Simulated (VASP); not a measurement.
# H3CF: structure and properties in VASP, part 4 of 7

Wanted: the relaxed cell of H3CF and its properties. The start is a cell from a database of measured crystal structures.

VASP 6.6.1; r2SCAN; plane waves and PAW (H, C, F).

So far, gap on the k-mesh (eV): 7.68 in steps 2, 3 and 4.

### 6. Total and projected DOS (r2SCAN)

A density of states needs more k-points than a total energy; ISMEAR = -5 takes tetrahedra, and LORBIT projects the states on the PAW spheres. The mesh is finer than in the run before.

Input file INCAR:

```
SYSTEM = H3CF
PREC = Accurate
ENCUT = 520
EDIFF = 1E-06
NELM = 100
ISMEAR = -5
SIGMA = 0.05
LREAL = .FALSE.
ALGO = Normal
METAGGA = R2SCAN
LASPH = .TRUE.
NBANDS = 72
LORBIT = 11
LWAVE = .FALSE.
LCHARG = .FALSE.
KPAR = 8
NEDOS = 2001
```

Input file POSCAR:

```
H3CF
1.0
    3.8931675203      0.0000000000      0.0017618709
    0.0000000000      7.3870601322      0.0000000000
   -2.5915520891      0.0000000000      6.1850651272
H C F
12 4 4
Direct
    0.1560159620      0.6734266924      0.3526594678
    0.8439840380      0.1734266924      0.1473405322
    0.8439840380      0.3265733076      0.6473405322
    0.1560159620      0.8265733076      0.8526594678
    0.8833037790      0.6010790024      0.0815406642
    0.1166962210      0.1010790024      0.4184593358
    0.1166962210      0.3989209976      0.9184593358
    0.8833037790      0.8989209976      0.5815406642
    0.7271121073      0.5534600383      0.2954204182
    0.2728878927      0.0534600383      0.2045795818
    0.2728878927      0.4465399617      0.7045795818
    0.7271121073      0.9465399617      0.7954204182
    0.8765492596      0.6482246014      0.2337639533
    0.1234507404      0.1482246014      0.2662360467
    0.1234507404      0.3517753986      0.7662360467
    0.8765492596      0.8517753986      0.7337639533
    0.6795929171      0.8151008828      0.1915790638
    0.3204070829      0.3151008828      0.3084209362
    0.3204070829      0.1848991172      0.8084209362
    0.6795929171      0.6848991172      0.6915790638
```

Input file KPOINTS:

```
Automatic mesh
0
Gamma
9 5 6
0 0 0
```

The projector-augmented-wave data sets are H, C and F (PBE family, release 64).

The run is started by

```bash
> mpirun -np 8 vasp_std
```

Output:

```text
[... set-up lines as in an earlier step ...]
 entering main loop
       N       E                     dE             d eps       ncg     rms          rms(c)
DAV:   1     0.201635955766E+03    0.20164E+03   -0.25991E+04 12096   0.709E+02
DAV:   2    -0.110880186357E+03   -0.31252E+03   -0.29966E+03 14560   0.191E+02
DAV:   3    -0.126713530495E+03   -0.15833E+02   -0.15664E+02 14408   0.384E+01
DAV:   4    -0.126823341455E+03   -0.10981E+00   -0.10978E+00 14000   0.370E+00
DAV:   5    -0.126823974995E+03   -0.63354E-03   -0.63353E-03 14072   0.278E-01    0.158E+01
DAV:   6    -0.106510743712E+03    0.20313E+02   -0.18383E+00 12832   0.576E+00    0.921E+00
DAV:   7    -0.105567609910E+03    0.94313E+00   -0.28222E+00 14032   0.586E+00    0.366E+00
DAV:   8    -0.105478089527E+03    0.89520E-01   -0.13669E-01 13760   0.220E+00    0.177E+00
DAV:   9    -0.105494842342E+03   -0.16753E-01   -0.10217E-01 13072   0.148E+00    0.494E-01
DAV:  10    -0.105491882047E+03    0.29603E-02   -0.91261E-03 13952   0.645E-01    0.150E-01
DAV:  11    -0.105493948975E+03   -0.20669E-02   -0.51708E-03 13208   0.270E-01    0.139E-01
DAV:  12    -0.105493749693E+03    0.19928E-03   -0.52963E-04 14272   0.149E-01    0.198E-02
DAV:  13    -0.105493795764E+03   -0.46071E-04   -0.16363E-04 13240   0.455E-02    0.854E-03
DAV:  14    -0.105493798888E+03   -0.31239E-05   -0.28391E-06 14056   0.732E-03    0.643E-03
DAV:  15    -0.105493798697E+03    0.19117E-06   -0.25634E-06 13408   0.785E-03
   1 F= -.10549380E+03 E0= -.10549380E+03  d E =0.000000E+00
```

Wall time 9 min (8 MPI ranks of AMD EPYC 7R43, shared host); peak memory 6.4 GiB; 71 min of CPU time.

Parts of OUTCAR (step 6):

```text
   k-points           NKPTS =     84   k-points in BZ     NKDIM =     84   number of bands    NBANDS=     72

   NELECT =      56.0000    total number of electrons

 E-fermi :  -4.0844

 k-point     2 :       0.1111    0.0000   -0.0000
  band No.  band energies     occupation
    ...
     24      -4.6127      2.00000
     25      -4.5448      2.00000
     26      -4.3409      2.00000
     27      -4.2226      2.00000
     28      -4.1350      2.00000
     29       3.6374      0.00000
     30       4.1729      0.00000
     31       4.3860      0.00000
     32       6.2685      0.00000
     33       6.8683      0.00000
    ...

  Total       -0.0265814      0.0103849     -0.0499807      0.0000000      0.0000000      0.0454598
  in kB       -0.2393796      0.0935214     -0.4501023      0.0000000      0.0000000      0.4093900
  external PRESSURE =      -0.1986535 kB  Pullay stress =       0.0000000 kB

 POSITION                                       TOTAL-FORCE (eV/Angst)
 -----------------------------------------------------------------------------------
     -0.30654      4.97464      2.18150         0.001093      0.002817      0.003957
      2.90393      1.28111      0.91280        -0.001093      0.002817     -0.003957
      1.60815      2.41242      4.00533        -0.001093     -0.002817     -0.003957
     -1.60232      6.10595      5.27403         0.001093     -0.002817      0.003957
      3.22753      4.44021      0.50589        -0.001675      0.004201     -0.002872
     -0.63014      0.74668      2.58840         0.001675      0.004201      0.002872
     -1.92592      2.94685      5.68094         0.001675     -0.004201      0.002872
      1.93176      6.64038      3.59842        -0.001675     -0.004201     -0.002872
      2.06517      4.08844      1.82848         0.001342      0.000116      0.004641
      0.53222      0.39491      1.26582        -0.001342      0.000116     -0.004641
     -0.76356      3.29862      4.35835        -0.001342     -0.000116     -0.004641
      0.76940      6.99215      4.92101         0.001342     -0.000116      0.004641
      2.80674      4.78847      1.44739         0.006576     -0.001938     -0.003623
     -0.20935      1.09494      1.64690        -0.006576     -0.001938      0.003623
     -1.50513      2.59859      4.73944        -0.006576      0.001938      0.003623
      1.51097      6.29212      4.53992         0.006576      0.001938     -0.003623
      2.14928      6.02120      1.18613        -0.002595     -0.000438      0.004710
      0.44811      2.32767      1.90817         0.002595     -0.000438     -0.004710
     -0.84767      1.36586      5.00070         0.002595      0.000438     -0.004710
      0.85351      5.05939      4.27866        -0.002595      0.000438      0.004710
 -----------------------------------------------------------------------------------
    total drift:                               -0.000000     -0.000000      0.000000

  FREE ENERGIE OF THE ION-ELECTRON SYSTEM (eV)
  ---------------------------------------------------
  free  energy   TOTEN  =      -105.4937986967 eV

  energy  without entropy=     -105.4937986967  energy(sigma->0) =     -105.49379870

[... 10 parts as in an earlier step ...]

[... 6 further parts left out ...]
```

Numbers from this step:

| Quantity | Value |
| --- | --- |
| irreducible k-points | 84 |
| free energy (TOTEN) | -105.4938 eV |
| Fermi energy | -4.084 eV |
| pressure | -0.01987 GPa |
| conduction bottom at k | 0.2222, 0, 0 |
| least direct gap at k | 0.1111, 0, 0 |
| gap on the k-mesh | 7.696 eV |
| least direct gap on the k-mesh | 7.772 eV |

The density of states has structure finer than the step of the table below, so its rows give means over 1 eV, whole bins alone (the curve runs from -12.0 to 10.8 eV). Peaks (eV: height): total -10.0: 25.2, -3.7: 23.6, -0.6: 23.8, -0.4: 25.3; F p -9.9: 2.37, -3.7: 8.60, -0.6: 11.0, -0.4: 12.0; C p -3.7: 4.84, -0.4: 3.16, 8.5: 0.846; H s -10.0: 5.27, -3.7: 3.65, -0.6: 4.23, -0.4: 4.50; H p -9.9: 0.550, -3.7: 0.301, -0.4: 0.241, 10.6: 0.271.

States under -12.0 eV and over 10.8 eV are left out. Table of density of states by energy, zero at the valence-band top; means over each step; values in states/eV/cell:

```tsv
energy (eV)	total	F p	C p	H s	H p	C s	F s
-11	0	0	0	0	0	0	0
-10	7.99	0.754	0.0335	1.67	0.171	3.04	0.421
-9	0	0	0	0	0	0	0
-8	0	0	0	0	0	0	0
-7	0	0	0	0	0	0	0
-6	0	0	0	0	0	0	0
-5	4.35	1.69	0.756	0.536	0.0347	0.00733	0.0235
-4	17.7	6.76	3.45	2.49	0.201	0.0649	0.0831
-3	2.00	0.684	0.436	0.340	0.0280	0.00242	0.00215
-2	0	0	0	0	0	0	0
-1	7.78	3.62	0.873	1.36	0.0610	0.00571	0.00381
0	8.22	3.90	1.05	1.47	0.0813	0.00457	0.00294
1	0	0	0	0	0	0	0
2	0	0	0	0	0	0	0
3	0	0	0	0	0	0	0
4	0	0	0	0	0	0	0
5	0	0	0	0	0	0	0
6	0	0	0	0	0	0	0
7	0	0	0	0	0	0	0
8	2.59	0.125	0.342	0.0105	0.101	0.133	0.117
9	3.36	0.234	0.503	0.0230	0.133	0.130	0.129
10	3.15	0.245	0.405	0.0538	0.127	0.152	0.0645
```

The gap on this mesh is 7.70 eV. In the top eV of the valence band the largest shares in the PAW spheres are F p 47 %, H s 18 % and C p 12 %. The rest lies in smaller channels or between the spheres.

(Continued in part 5 of 7.)

[Lines on the potential files, build, host, timing and source positions are cut from VASP's logs without a mark.]

[Logs are printed without paths, hosts, clocks, repeated set-up lines and the standing remarks that a program may print on its own settings, such as how far it seeks lower states.]

[Hosts, paths, dates, database ids (printed as entryN), source tags and the programs' standing remarks are cut or masked in the printed files.]

[A measured line is paired with the nearest computed mode of its activity, which favours agreement.]

[In band tables of VASP the shares of atoms and orbitals are scaled to a sum of 1 inside the atoms' spheres.]
